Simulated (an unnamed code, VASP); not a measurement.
# NiSb (P6_3/mmc): VASP beside the unnamed code

Aim: how closely do two programs agree when they are given the same cell, functional and k mesh? The cell is taken from a series of runs on this material, whose earlier steps may have relaxed, scaled, displaced or heated it; both programs get it as it stands.

Calculated with the unnamed code; plane waves, with VASP 6.6.1 beside it; r2SCAN.

## (1) Set-up

It takes space group P6_3/mmc (No. 194, hexagonal). Conventional cell: a = 3.930 Å, b = 3.930 Å, c = 5.116 Å, α = 90.00°, β = 90.00°, γ = 120.00°. Nearest to Ni lie 2 Ni at 2.56 Å and 6 Sb at 2.60 Å. Nearest to Sb lie 6 Ni at 2.60 Å. Farther neighbours are not listed.

Structure file:

```xyz
4
Lattice="3.9297 0.0000 0.0000 -1.9648 3.4032 0.0000 0.0000 0.0000 5.1162" Properties=species:S:1:pos:R:3 pbc="T T T"
Ni    0.0000    0.0000    0.0000
Ni    0.0000    0.0000    2.5581
Sb    0.0000    2.2688    1.2790
Sb    1.9648    1.1344    3.8371
```

## (2) VASP: relaxation of cell and atoms, r2SCAN

The relaxed volume is the usual yardstick between codes: in a stiff, nearly cubic crystal its relative difference is about their pressure difference at one cell divided by the bulk modulus.

Lines of VASP's logs that name or quote its potential files are left out.

Contents of INCAR:

```
SYSTEM = NiSb
PREC = Accurate
ENCUT = 660
EDIFF = 1E-07
NELM = 120
ISMEAR = -1
SIGMA = 0.05
LREAL = .FALSE.
ALGO = Normal
METAGGA = R2SCAN
LASPH = .TRUE.
NBANDS = 21
LORBIT = 11
LWAVE = .FALSE.
LCHARG = .FALSE.
ISIF = 3
IBRION = 2
NSW = 80
EDIFFG = -0.005
GGA_COMPAT = .FALSE.
NELMIN = 4
LMIXTAU = .TRUE.
KPAR = 2
```

Contents of POSCAR:

```
NiSb
1.0
    3.9296700000      0.0000000000      0.0000000000
   -1.9648350000      3.4031940000      0.0000000000
    0.0000000000      0.0000000000      5.1161870000
Ni Sb
2 2
Direct
    0.0000000000      0.0000000000      0.0000000000
    0.0000000000      0.0000000000      0.5000000000
    0.3333333333      0.6666666667      0.2500000000
    0.6666666667      0.3333333333      0.7500000000
```

Contents of KPOINTS:

```
Automatic mesh
0
Gamma
11 11 8
0 0 0
```

The projector-augmented-wave data sets are Ni and Sb (PBE family, release 64).

On the command line:

```
$ mpirun -np 2 vasp_std
```

Numbers of over 12 decimals in the logs are rounded to 6 here.

The program printed:

```text
[banner, memory and clock lines left out]
running    2 mpi-ranks, on    1 nodes
 distrk:  each k-point on    1 cores,    2 groups
 distr:  one band on    1 cores,    1 groups

 POSCAR found type information on POSCAR NiSb
 POSCAR found :  2 types and       4 ions
|                                                                             |
|               ----> ADVICE to this user running VASP <----                  |
|                                                                             |
|     You enforced a specific xc type in the INCAR file but a different       |
|     [... a line on the potential file left out ...]
|     I HOPE YOU KNOW WHAT YOU ARE DOING!                                     |
|                                                                             |

 LDA part: xc-table for (None), standard interpolation
 POSCAR, INCAR and KPOINTS ok, starting setup
 FFT: planning ... GRIDC
 FFT: planning ... GRID_SOFT
 FFT: planning ... GRID
 WAVECAR not read
 entering main loop
       N       E                     dE             d eps       ncg     rms          rms(c)
DAV:   1     0.136070012317E+03    0.13607E+03   -0.15168E+04  3360   0.185E+03
DAV:   2    -0.701208432825E+02   -0.20619E+03   -0.19873E+03  3460   0.339E+02
DAV:   3    -0.809320161914E+02   -0.10811E+02   -0.10499E+02  3913   0.978E+01
DAV:   4    -0.811765953969E+02   -0.24458E+00   -0.24371E+00  3773   0.133E+01
DAV:   5    -0.811848624882E+02   -0.82671E-02   -0.82661E-02  4408   0.255E+00    0.127E+01
DAV:   6    -0.802683683341E+02    0.91649E+00   -0.31953E+01  3620   0.106E+02    0.176E+01
DAV:   7    -0.761716400908E+02    0.40967E+01   -0.96056E+00  3810   0.665E+01    0.389E+00
DAV:   8    -0.763521617898E+02   -0.18052E+00   -0.18277E+00  4597   0.168E+01    0.319E+00
DAV:   9    -0.763452273560E+02    0.69344E-02   -0.26599E-01  4199   0.866E+00    0.794E-01
DAV:  10    -0.763697976501E+02   -0.24570E-01   -0.33435E-02  4001   0.185E+00    0.343E-01
DAV:  11    -0.763694807190E+02    0.31693E-03   -0.24438E-03  4567   0.520E-01    0.143E-01
DAV:  12    -0.763705332182E+02   -0.10525E-02   -0.45878E-03  4130   0.835E-01    0.800E-02
DAV:  13    -0.763708014913E+02   -0.26827E-03   -0.52530E-04  3730   0.290E-01    0.338E-02
DAV:  14    -0.763708097275E+02   -0.82362E-05   -0.55523E-05  3686   0.748E-02    0.981E-03
DAV:  15    -0.763708308305E+02   -0.21103E-04   -0.17397E-05  3777   0.522E-02    0.374E-03
DAV:  16    -0.763708276336E+02    0.31969E-05   -0.19552E-06  3675   0.176E-02    0.202E-03
DAV:  17    -0.763708305033E+02   -0.28698E-05   -0.57757E-07  3630   0.999E-03    0.561E-04
DAV:  18    -0.763708296446E+02    0.85875E-06   -0.72137E-08  2170   0.378E-03    0.197E-04
DAV:  19    -0.763708299764E+02   -0.33180E-06   -0.14142E-08  1915   0.183E-03    0.260E-04
DAV:  20    -0.763708298659E+02    0.11053E-06   -0.34468E-09  1900   0.100E-03    0.157E-04
DAV:  21    -0.763708298752E+02   -0.93373E-08   -0.15096E-09  1850   0.365E-04
   1 F= -.76370830E+02 E0= -.76364104E+02  d E =-.763708E+02
[...]
2 F= -.76370926E+02 E0= -.76364263E+02  d E =-.965607E-04
[...]
3 F= -.76370928E+02 E0= -.76364276E+02  d E =-.976619E-04
[...]
4 F= -.76370943E+02 E0= -.76364363E+02  d E =-.152361E-04
 trial-energy change:   -0.000015  1 .order   -0.000012   -0.000056    0.000031
 step:   0.7133(harm=  0.6697)  dis= 0.00000  next Energy=   -76.370948 (dE=-0.200E-04)
 bond charge predicted
       N       E                     dE             d eps       ncg     rms          rms(c)
DAV:   1    -0.763710115479E+02   -0.68796E-04   -0.76520E-04  3953   0.394E-01    0.733E-02
DAV:   2    -0.763710951764E+02   -0.83628E-04   -0.10141E-03  3838   0.631E-01    0.103E-01
DAV:   3    -0.763709489177E+02    0.14626E-03   -0.43686E-04  3798   0.429E-01    0.135E-02
DAV:   4    -0.763709476579E+02    0.12599E-05   -0.13369E-05  3528   0.305E-02    0.569E-03
DAV:   5    -0.763709469527E+02    0.70518E-06   -0.13119E-06  4003   0.198E-02    0.115E-03
DAV:   6    -0.763709473820E+02   -0.42932E-06   -0.22209E-07  2424   0.470E-03    0.826E-04
DAV:   7    -0.763709474764E+02   -0.94416E-07   -0.78690E-08  1700   0.469E-03
   5 F= -.76370947E+02 E0= -.76364345E+02  d E =-.199394E-04
 curvature:  -0.45 expect dE=-0.268E-06 dE for cont linesearch -0.255E-06
 trial: gam= 0.00000 g(F)=  0.489E-47 g(S)=  0.592E-06 ort =-0.644E-05 (trialstep = 0.976E+00)
 search vector abs. value=  0.592E-06
 reached required accuracy - stopping structural energy minimisation
```

Parts of OUTCAR (step 2):

```text
ion  position               nearest neighbor table
   1  0.000  0.000  0.000-   2 2.56   2 2.56   3 2.60   4 2.60   3 2.60   4 2.60   4 2.60   3 2.60

  LATTYP: Found a hexagonal cell.
 ALAT       =     3.9296700000
 C/A-ratio  =     1.3019380762

 Subroutine GETGRP returns: Found 24 space group operations
 (whereof 12 operations were pure point group operations)

The static configuration has the point symmetry D_3d.
 The point group associated with its full space group is D_6h.

 Found     80 irreducible k-points:

   k-points           NKPTS =     80   k-points in BZ     NKDIM =     80   number of bands    NBANDS=     21

   dimension x,y,z NGX =    36 NGY =   36 NGZ =   48
   dimension x,y,z NGXF=    72 NGYF=   72 NGZF=   96

   ENCUT  =  660.0 eV  48.51 Ry    6.96 a.u.   8.23  8.23 10.72*2*pi/ulx,y,z

   NELECT =      30.0000    total number of electrons

 k-points in reciprocal lattice and weights: Automatic mesh
   0.00000000  0.00000000  0.00000000       0.001
   0.09090909  0.00000000  0.00000000       0.006
   0.18181818  0.00000000  0.00000000       0.006
   0.27272727  0.00000000  0.00000000       0.006
   0.36363636  0.00000000  0.00000000       0.006
   0.45454545  0.00000000  0.00000000       0.006
   0.09090909  0.09090909  0.00000000       0.006
   0.18181818  0.09090909  0.00000000       0.012
   0.27272727  0.09090909  0.00000000       0.012
[...]
0.27272727  0.27272727  0.50000000       0.006
   0.36363636  0.27272727  0.50000000       0.006

 average (electrostatic) potential at core
       1 -86.7426       2 -86.7426       3 -88.1255       4 -88.1255

 E-fermi :   9.9615

 k-point     1 :       0.0000    0.0000    0.0000
  band No.  band energies     occupation
    ...
      9       7.7309      2.00000
     10       7.7309      2.00000
     11       8.5406      2.00000
     12       8.5406      2.00000
     13       9.8646      1.74824
     14      10.5315      0.00002
     15      10.5315      0.00002
     16      12.5265      0.00000
     17      12.5265      0.00000
     18      13.5290      0.00000
    ...

 k-point     2 :       0.0909    0.0000    0.0000
  band No.  band energies     occupation
    ...
     10       7.7518      2.00000
     11       8.5319      2.00000
     12       8.5407      2.00000
     13       9.7398      1.97652
     14       9.8311      1.86283
     15      10.1394      0.05541
     16      12.0667      0.00000
     17      12.8886      0.00000
     18      14.0625      0.00000
     19      14.4978      0.00000
    ...

 k-point     3 :       0.1818    0.0000    0.0000
  band No.  band energies     occupation
    ...
     11       8.5113      2.00000
     12       8.5411      2.00000
     13       8.6199      2.00000
     14       9.4173      1.99996
     15       9.7174      1.98494
     16      11.4402      0.00000
     17      13.3852      0.00000
     18      13.4634      0.00000
     19      14.9471      0.00000
     20      16.2260      0.00000
    ...

  Total        0.0042367      0.0042367     -0.0036333      0.0000000      0.0000000     -0.0000000
  in kB        0.0991487      0.0991487     -0.0850284      0.0000000      0.0000000     -0.0000000
  external PRESSURE =       0.0377563 kB  Pullay stress =       0.0000000 kB

  energy-cutoff  :      660.00
  volume of cell :       68.46
      direct lattice vectors                 reciprocal lattice vectors
     3.927011142 -0.000000000  0.000000000     0.254646591  0.147020280 -0.000000000
    -1.963505571  3.400891361 -0.000000000     0.000000000  0.294040560 -0.000000000
    -0.000000000  0.000000000  5.126175180    -0.000000000  0.000000000  0.195077219

 POSITION                                       TOTAL-FORCE (eV/Angst)
 -----------------------------------------------------------------------------------
      0.00000      0.00000      0.00000        -0.000000      0.000000     -0.000000
      0.00000      0.00000      2.56309        -0.000000     -0.000000     -0.000000
     -0.00000      2.26726      1.28154         0.000000      0.000000     -0.000000
      1.96351      1.13363      3.84463        -0.000000     -0.000000      0.000000
 -----------------------------------------------------------------------------------
    total drift:                               -0.000000      0.000000      0.000000

  FREE ENERGIE OF THE ION-ELECTRON SYSTEM (eV)
  ---------------------------------------------------
  free  energy   TOTEN  =       -76.3709474764 eV

  energy  without entropy=      -76.3577427967  energy(sigma->0) =      -76.36434514

 reached required accuracy - stopping structural energy minimisation

 total charge
# of ion       s       p       d       tot
------------------------------------------
    1        0.457   0.508   8.478   9.443
    2        0.457   0.508   8.478   9.443
    3        1.107   1.238   0.078   2.423
    4        1.107   1.238   0.078   2.423
--------------------------------------------------
tot          3.130   3.492  17.111  23.733

[... 3 further parts left out ...]
```

CONTCAR:

```
NiSb
   1.00000000000000
     3.9270111417403277   -0.0000000000000000    0.0000000000000000
    -1.9635055708701639    3.4008913613004599   -0.0000000000000000
    -0.0000000000000000    0.0000000000000000    5.1261751800877162
  Ni              Sb
     2     2
Direct
     0.0000000000000000    0.0000000000000000    0.0000000000000000
     0.0000000000000000    0.0000000000000000    0.5000000000000000
     0.3333333332999970    0.6666666667000030    0.2500000000000000
     0.6666666667000030    0.3333333332999970    0.7500000000000000
```

This run has no spin polarisation, so a moment on Ni, if there is one, isn't seen. The run keeps the 24 symmetry operations of its start, so it cannot find a distortion of lower symmetry.

[end of part 1 of 2]

[Lines on the potential files, build, host, timing and source positions are cut from VASP's logs without a mark.]

[Logs are printed without paths, hosts, clocks, repeated set-up lines and the standing remarks that a program may print on its own settings, such as how far it seeks lower states.]

[Hosts, paths, dates, database ids (printed as entryN), source tags and the programs' standing remarks are cut or masked in the printed files.]

[VASP runs that did not converge can be left out without a line of their own.]
